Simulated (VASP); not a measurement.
# LiGdSe2 (C2/m) in VASP: notebook

Runs on LiGdSe2. Level: PBEsol+U. Tasks: single point.

Everything below comes from runs of VASP 6.6.1. Logs are shortened: lines on timing, memory, paths and dates and some standing lists are left out, and cuts for length are marked.

### Step 1. The cell of the first run

Symmetry: C2/m, No. 12, monoclinic system. The conventional cell has a = 7.026 Å, b = 4.036 Å, c = 6.805 Å, α = 90.00°, β = 110.13°, γ = 90.00°. Li (site symmetry 2/m) has 6 Se at 2.80 to 2.81 Å within 3.7 Å. Gd (site symmetry 2/m) has 6 Se at 2.86 Å within 3.8 Å. Se (site symmetry m) has 3 Li at 2.80 to 2.81 Å and 3 Gd at 2.86 Å within 3.7 Å.

### Step 2. Single point, PBEsol+U, collinear spin, ferromagnetic start (strain xx of -0.005, then relaxed in part)

INCAR reads:

```
SYSTEM = LiGdSe2
PREC = Accurate
ENCUT = 520
EDIFF = 1E-6
ISMEAR = 0
SIGMA = 0.01
LREAL = .False.
LASPH = .True.
NELM = 150
ALGO = Normal
ISIF = 2
LWAVE = .False.
LCHARG = .False.
ISPIN = 2
MAGMOM = 0 7.7 0 0
LORBIT = 11
LMAXMIX = 6
LDAU = .True.
LDAUTYPE = 2
LDAUL = -1 3 -1
LDAUU = 0 6 0
LDAUJ = 0 0 0
LDAUPRINT = 1
GGA = PS
NBANDS = 28
```

KPOINTS reads:

```
Automatic mesh
0
Gamma
  6 6 6
  0 0 0
```

POSCAR reads:

```
LiGdSe2
1.0
    2.0181071185      1.1710097368      6.3891470671
   -2.0181071185      1.1710097368      6.3891470671
    0.0000000000     -2.3420194736      6.3891470671
Li Gd Se
1 1 2
Direct
    0.5000000000      0.5000000000      0.5000000000
    1.0000000000      0.0000000000      0.0000000000
    0.7530979512      0.7530979512      0.7519253621
    0.2469020488      0.2469020488      0.2480746379
```

Potentials or basis: VASP PAW PBE potentials, release 64 (Li_sv, Gd, Se).

Command:

```bash
cat potpaw_PBE.64/Li_sv/POTCAR potpaw_PBE.64/Gd/POTCAR potpaw_PBE.64/Se/POTCAR > POTCAR
mpirun -np 1 vasp_std > vasp.out
```

OUTCAR:

```text
SYSTEM = LiGdSe2
   PREC = Accurate
   ENCUT = 520
   EDIFF = 1E-6
   ISMEAR = 0
   LREAL = .False.
   LASPH = .True.
   NELM = 150
   ISIF = 2
   ISPIN = 2
   LORBIT = 11
   GGA = PS

 ion  position               nearest neighbor table
   1  0.500  0.500  0.500-
   2  0.000  0.000  0.000-   3 2.86   3 2.86   4 2.86   4 2.86   3 2.86   4 2.86
   3  0.753  0.753  0.752-   2 2.86   2 2.86   2 2.86
   4  0.247  0.247  0.248-   2 2.86   2 2.86   2 2.86

  LATTYP: Found a base centered monoclinic cell.
 ALAT       =     7.0260584208
 B/A-ratio  =     0.5744635178
 C/A-ratio  =     0.9685188442
 COS(beta)  =    -0.3441681443

  Lattice vectors:

 A1 = (   2.0181071185,   3.5130292104,   0.0000000000)
 A2 = (  -2.0181071185,   3.5130292104,   0.0000000000)
 A3 = (   0.0000000000,  -2.3420194736,   6.3891470671)

Analysis of symmetry for initial positions (statically):
=====================================================================
 Subroutine PRICEL returns:
 Original cell was already a primitive cell.

 Routine SETGRP: Setting up the symmetry group for a
 base centered monoclinic supercell.

 Subroutine GETGRP returns: Found  4 space group operations
 (whereof  4 operations were pure point group operations)
 out of a pool of  4 trial point group operations.

The static configuration has the point symmetry C_2h.

Analysis of symmetry for dynamics (positions and initial velocities):
=====================================================================
 Subroutine PRICEL returns:
 Original cell was already a primitive cell.

 Routine SETGRP: Setting up the symmetry group for a
 base centered monoclinic supercell.

 Subroutine GETGRP returns: Found  4 space group operations
 (whereof  4 operations were pure point group operations)
 out of a pool of  4 trial point group operations.

The dynamic configuration has the point symmetry C_2h.

Analysis of structural, dynamic, and magnetic symmetry:
=====================================================================
 Subroutine PRICEL returns:
 Original cell was already a primitive cell.

 Routine SETGRP: Setting up the symmetry group for a
 base centered monoclinic supercell.

 Subroutine GETGRP returns: Found  4 space group operations
 (whereof  4 operations were pure point group operations)
 out of a pool of  4 trial point group operations.

The overall configuration has the point symmetry C_2h.

 Subroutine INISYM returns: Found  4 space group operations
 (whereof  4 operations are pure point group operations),
 and found     1 'primitive' translations

----------------------------------------------------------------------------------------

                                     Primitive cell

  volume of cell :      90.5939

  direct lattice vectors                    reciprocal lattice vectors
     2.018107119  1.171009737  6.389147067     0.247756918  0.142327311  0.052171805
[... 132 lines left out ...]

atom =   2  type =  2  l = 3

 onsite density matrix

spin component  1

  0.9915  0.0000 -0.0000 -0.0012  0.0000 -0.0000  0.0000
  0.0000  0.9919  0.0000  0.0000  0.0004  0.0000 -0.0000
 -0.0000  0.0000  0.9909  0.0000  0.0000  0.0004  0.0000
 -0.0012  0.0000  0.0000  0.9913  0.0000  0.0000  0.0000
  0.0000  0.0004  0.0000  0.0000  0.9909  0.0000  0.0000
 -0.0000  0.0000  0.0004  0.0000  0.0000  0.9918  0.0000
  0.0000 -0.0000  0.0000  0.0000  0.0000  0.0000  0.9907

spin component  2

  0.0060  0.0000  0.0000 -0.0051  0.0000 -0.0000  0.0000
  0.0000  0.0079  0.0000  0.0000  0.0021  0.0000 -0.0000
  0.0000  0.0000  0.0037 -0.0000  0.0000  0.0021  0.0000
 -0.0051  0.0000 -0.0000  0.0046  0.0000  0.0000  0.0000
  0.0000  0.0021  0.0000  0.0000  0.0038  0.0000 -0.0000
 -0.0000  0.0000  0.0021  0.0000  0.0000  0.0078  0.0000
  0.0000 -0.0000  0.0000  0.0000 -0.0000  0.0000  0.0031

 occupancies and eigenvectors

  o =  0.0002  v =  0.0000  0.0000  0.0000  0.0000  0.0000  0.0000  0.0000 -0.6560 -0.0000 -0.0010 -0.7548  0.0000  0.0016 -0.0000      0.0000  0.0000  0.0000  0.0000  0.0000  0.0000  0.0000  0.0000  0.0000  0.0000  0.0000  0.0000  0.0000  0.0000
  o =  0.0028  v =  0.0000  0.0000  0.0000  0.0000  0.0000  0.0000  0.0000  0.0018 -0.0000 -0.9213  0.0005  0.0000  0.3889 -0.0000      0.0000  0.0000  0.0000  0.0000  0.0000  0.0000  0.0000  0.0000  0.0000  0.0000  0.0000  0.0000  0.0000  0.0000
  o =  0.0029  v =  0.0000  0.0000  0.0000  0.0000  0.0000  0.0000  0.0000 -0.0000 -0.3891  0.0000 -0.0000  0.9202 -0.0000 -0.0424      0.0000  0.0000  0.0000  0.0000  0.0000  0.0000  0.0000  0.0000  0.0000  0.0000  0.0000  0.0000  0.0000  0.0000
  o =  0.0031  v =  0.0000  0.0000  0.0000  0.0000  0.0000  0.0000  0.0000  0.0000 -0.0106  0.0000 -0.0000  0.0416 -0.0000  0.9991      0.0000  0.0000  0.0000  0.0000  0.0000  0.0000  0.0000  0.0000  0.0000  0.0000  0.0000  0.0000  0.0000  0.0000
  o =  0.0087  v =  0.0000  0.0000  0.0000  0.0000  0.0000  0.0000  0.0000 -0.0065 -0.0000 -0.3889  0.0043 -0.0000 -0.9212  0.0000      0.0000  0.0000  0.0000  0.0000  0.0000  0.0000  0.0000  0.0000  0.0000  0.0000  0.0000  0.0000  0.0000  0.0000
  o =  0.0088  v =  0.0000  0.0000  0.0000  0.0000  0.0000  0.0000  0.0000  0.0000 -0.9211  0.0000 -0.0000 -0.3892  0.0000  0.0065      0.0000  0.0000  0.0000  0.0000  0.0000  0.0000  0.0000  0.0000  0.0000  0.0000  0.0000  0.0000  0.0000  0.0000
  o =  0.0104  v =  0.0000  0.0000  0.0000  0.0000  0.0000  0.0000  0.0000 -0.7548 -0.0000  0.0021  0.6560 -0.0000  0.0076  0.0000      0.0000  0.0000  0.0000  0.0000  0.0000  0.0000  0.0000  0.0000  0.0000  0.0000  0.0000  0.0000  0.0000  0.0000
  o =  0.9902  v = -0.6658  0.0000 -0.0016 -0.7461 -0.0000  0.0020  0.0000  0.0000  0.0000  0.0000  0.0000  0.0000  0.0000  0.0000      0.0000  0.0000  0.0000  0.0000  0.0000  0.0000  0.0000  0.0000  0.0000  0.0000  0.0000  0.0000  0.0000  0.0000
  o =  0.9907  v =  0.0000  0.0541  0.0000  0.0000 -0.1528 -0.0000  0.9868  0.0000  0.0000  0.0000  0.0000  0.0000  0.0000  0.0000      0.0000  0.0000  0.0000  0.0000  0.0000  0.0000  0.0000  0.0000  0.0000  0.0000  0.0000  0.0000  0.0000  0.0000
  o =  0.9908  v = -0.0000  0.3237  0.0000 -0.0000 -0.9322 -0.0000 -0.1621  0.0000  0.0000  0.0000  0.0000  0.0000  0.0000  0.0000      0.0000  0.0000  0.0000  0.0000  0.0000  0.0000  0.0000  0.0000  0.0000  0.0000  0.0000  0.0000  0.0000  0.0000
  o =  0.9908  v =  0.0019  0.0000 -0.9440  0.0013 -0.0000  0.3299 -0.0000  0.0000  0.0000  0.0000  0.0000  0.0000  0.0000  0.0000      0.0000  0.0000  0.0000  0.0000  0.0000  0.0000  0.0000  0.0000  0.0000  0.0000  0.0000  0.0000  0.0000  0.0000
  o =  0.9920  v = -0.0059 -0.0000 -0.3299  0.0034 -0.0000 -0.9440  0.0000  0.0000  0.0000  0.0000  0.0000  0.0000  0.0000  0.0000      0.0000  0.0000  0.0000  0.0000  0.0000  0.0000  0.0000  0.0000  0.0000  0.0000  0.0000  0.0000  0.0000  0.0000
  o =  0.9920  v = -0.0000 -0.9446  0.0000  0.0000 -0.3282  0.0000  0.0009  0.0000  0.0000  0.0000  0.0000  0.0000  0.0000  0.0000      0.0000  0.0000  0.0000  0.0000  0.0000  0.0000  0.0000  0.0000  0.0000  0.0000  0.0000  0.0000  0.0000  0.0000
  o =  0.9926  v = -0.7461  0.0000  0.0017  0.6658  0.0000  0.0065 -0.0000  0.0000  0.0000  0.0000  0.0000  0.0000  0.0000  0.0000      0.0000  0.0000  0.0000  0.0000  0.0000  0.0000  0.0000  0.0000  0.0000  0.0000  0.0000  0.0000  0.0000  0.0000

 number of electron      32.9999997 magnetization       7.0000221

 Free energy of the ion-electron system (eV)
  ---------------------------------------------------
  ext. energy  EPLUGINS =         0.00000000
  ---------------------------------------------------
  free energy    TOTEN  =       -28.11634088 eV

  energy without entropy =      -28.11634088  energy(sigma->0) =      -28.11634088

 E-fermi :   2.8148     XC(G=0):  -9.6606

 val. band max:        2.6528433006   @ k =   0.0000   0.0000   0.0000
 cond. band min:       3.6442942606   @ k =   0.5000   0.5000   0.0000
 fundamental gap:      0.9914509600
 Fermi energy:         2.8147893408

 spin component 1

 k-point     1 :       0.0000    0.0000    0.0000
  band No.  band energies     occupation
      1     -42.3145      1.00000
      2     -42.0965      1.00000
      3     -19.5438      1.00000
      4     -19.3760      1.00000
      5     -19.3756      1.00000
      6      -9.8707      1.00000
[... 1481 lines left out ...]
     27       9.2009      0.00000
     28      10.5575      0.00000

 [... further k-points ...]

------------------------ aborting loop because EDIFF is reached ----------------------------------------

  FORCE on cell =-STRESS in cart. coord.  units (eV):
  Direction    XX          YY          ZZ          XY          YZ          ZX
  --------------------------------------------------------------------------------------
  -------------------------------------------------------------------------------------
  Total        0.4143843      0.2127124      0.1435437      0.0000000      0.0033812      0.0000000
  in kB        7.3284992      3.7618765      2.5386091      0.0000000      0.0597970      0.0000000
  external PRESSURE =       4.5429949 kB  Pullay stress =       0.0000000 kB

 VOLUME and BASIS-vectors are now :
 -----------------------------------------------------------------------------
  energy-cutoff  :      520.00
  volume of cell :       90.59
      direct lattice vectors                 reciprocal lattice vectors
     2.018107119  1.171009737  6.389147067     0.247756918  0.142327311  0.052171805
    -2.018107119  1.171009737  6.389147067    -0.247756918  0.142327311  0.052171805
     0.000000000 -2.342019474  6.389147067     0.000000000 -0.284654621  0.052171805

 POSITION                                       TOTAL-FORCE (eV/Angst)
 -----------------------------------------------------------------------------------
      0.00000      0.00000      9.58372         0.000000     -0.000000     -0.000000
      0.00000      0.00000      0.00000        -0.000000     -0.000000     -0.000000
      0.00000      0.00275     14.42747         0.000000      0.001465      0.021241
      0.00000     -0.00275      4.73997         0.000000     -0.001465     -0.021241
 -----------------------------------------------------------------------------------
    total drift:                                0.000000      0.000000     -0.000000

  FREE ENERGIE OF THE ION-ELECTRON SYSTEM (eV)
  ---------------------------------------------------
  free  energy   TOTEN  =       -28.1163408780 eV

  energy  without entropy=      -28.1163408780  energy(sigma->0) =      -28.11634088

 total charge

# of ion       s       p       d       f       tot
--------------------------------------------------
    1        2.006   0.038   0.000   0.000   2.045
    2        2.031   5.621   0.507   6.969  15.128
    3        1.442   2.464   0.013   0.000   3.919
    4        1.442   2.464   0.013   0.000   3.919
--------------------------------------------------
tot          6.921  10.588   0.532   6.969  25.011

 magnetization (x)

# of ion       s       p       d       f       tot
--------------------------------------------------
    1       -0.000  -0.001   0.000   0.000  -0.001
    2       -0.003  -0.076   0.057   6.897   6.875
    3       -0.002  -0.033   0.001   0.000  -0.034
    4       -0.002  -0.033   0.001   0.000  -0.034
--------------------------------------------------
tot         -0.008  -0.143   0.059   6.897   6.805
```

It took 39 min on 1 thread of Intel Xeon Platinum 8488C (Sapphire Rapids), shared host; peak memory 0.72 GiB.

What came out:

| Item | Value |
| --- | --- |
| Free energy | -28.1163 eV |
| Largest force | 0.021 eV/Å |
| Band gap on the k mesh | 0.99 eV (least direct gap 2.19 eV) |
| Net moment | 7.00 μB per cell |
| Site moments | Li -0.00; Gd +6.88; Se -0.03 μB |
| Valence electrons inside the program's atomic spheres | Li 2.04; Gd 15.13; Se 3.92 |

Forces on the atoms (eV/Å):
```
Li   0.000  0.000  0.000
Gd   0.000  0.000  0.000
Se   0.000  0.001  0.021
Se   0.000 -0.001 -0.021
```

Eigenvalues of the final occupation matrices:
```
    site  spin  trace                         eigenvalues
site 2 f     1   6.94  0.99 0.99 0.99 0.99 0.99 0.99 0.99
site 2 f     2   0.04  0.00 0.00 0.00 0.00 0.01 0.01 0.01
```

Caveat: the cell differs from its parent crystal (strain xx of -0.005, then relaxed in part); the cutoff is under 1.25 times the usual one of these potentials, so pressure, stress and relaxed cells hold a basis-set (Pulay) error; the PAW data sets were made with another functional, which shifts forces and pressure a little; spin-orbit coupling is left out, which moves the levels of the heavy elements; a cell with one magnetic atom can't hold antiferromagnetic order, which such compounds often take.

### Step 3. Single point, PBEsol+U, collinear spin, ferromagnetic start (strain xx of -0.005, then relaxed in part)

INCAR is that of step 2.

KPOINTS is that of step 2.

POSCAR is that of step 2.

Potentials or basis: VASP PAW PBE potentials, release 64 (Li_sv, Gd, Se).

Command:

```bash
cat potpaw_PBE.64/Li_sv/POTCAR potpaw_PBE.64/Gd/POTCAR potpaw_PBE.64/Se/POTCAR > POTCAR
mpirun -np 1 vasp_std > vasp.out
```

It took 31 min on 1 thread of Intel Xeon Platinum 8259CL at 2.50GHz (Skylake/Cascade Lake), shared host; peak memory 0.72 GiB.

The run converged. Its results:

```
Free energy                                           : -28.1163 eV
Largest force                                         : 0.021 eV/Å
Band gap on the k mesh                                : 0.99 eV (least direct gap 2.19 eV)
Net moment                                            : 7.00 μB per cell
Site moments                                          : Li -0.00; Gd +6.88; Se -0.03 μB
Valence electrons inside the program's atomic spheres : Li 2.04; Gd 15.13; Se 3.92
```

Forces in eV/Å, atoms in the order of the input:
```
Li   0.000  0.000  0.000
Gd   0.000  0.000  0.000
Se   0.000  0.001  0.021
Se   0.000 -0.001 -0.021
```

Levels at points of the mesh, in eV from the valence-band top:
Spin up:
| k point | band 17 | band 18 | band 19 | band 20 | band 21 | band 22 | band 23 | band 24 |
| --- | --- | --- | --- | --- | --- | --- | --- | --- |
| (0.00, 0.00, 0.00) | -2.01 | -0.21 | -0.19 | 0.00 | 2.37 | 2.41 | 2.84 | 3.38 |
| (0.50, 0.00, 0.00) | -2.82 | -2.27 | -1.38 | -0.81 | 1.72 | 4.23 | 4.41 | 4.80 |
| (0.50, 0.50, 0.00) | -1.83 | -1.58 | -1.39 | -1.21 | 0.99 | 4.23 | 4.29 | 4.41 |
| (0.00, 0.00, 0.50) | -2.82 | -2.24 | -1.40 | -0.78 | 1.71 | 4.22 | 4.39 | 4.82 |
| (0.50, 0.00, 0.50) | -1.86 | -1.60 | -1.42 | -1.20 | 1.00 | 4.21 | 4.29 | 4.43 |
| (0.50, 0.50, 0.50) | -1.93 | -1.91 | -0.41 | -0.38 | 2.34 | 2.42 | 2.46 | 4.60 |
Spin down:
```
           k point  band 9  band 10  band 11  band 12  band 13  band 14  band 15  band 16  band 17  band 18
(0.00, 0.00, 0.00)   -1.89    -1.86    -0.39    -0.37    -0.21     3.02     3.07     3.45     3.48     3.55
(0.50, 0.00, 0.00)   -2.81    -2.73    -2.17    -1.30    -0.84     2.22     3.67     3.78     3.80     3.86
(0.50, 0.50, 0.00)   -3.08    -1.69    -1.47    -1.42    -1.26     1.41     3.45     3.77     3.84     3.90
(0.00, 0.00, 0.50)   -2.81    -2.72    -2.14    -1.32    -0.82     2.21     3.67     3.78     3.80     3.85
(0.50, 0.00, 0.50)   -3.07    -1.72    -1.48    -1.45    -1.25     1.42     3.45     3.77     3.84     3.90
(0.50, 0.50, 0.50)   -2.27    -1.77    -1.75    -0.57    -0.54     2.79     3.09     3.13     3.58     3.87
```

Eigenvalues of the final occupation matrices:
```
    site  spin  trace                         eigenvalues
site 2 f     1   6.94  0.99 0.99 0.99 0.99 0.99 0.99 0.99
site 2 f     2   0.04  0.00 0.00 0.00 0.00 0.01 0.01 0.01
```

Caveat: the cell differs from its parent crystal (strain xx of -0.005, then relaxed in part); the cutoff is under 1.25 times the usual one of these potentials, so pressure, stress and relaxed cells hold a basis-set (Pulay) error; the PAW data sets were made with another functional, which shifts forces and pressure a little; spin-orbit coupling is left out, which moves the levels of the heavy elements; a cell with one magnetic atom can't hold antiferromagnetic order, which such compounds often take.
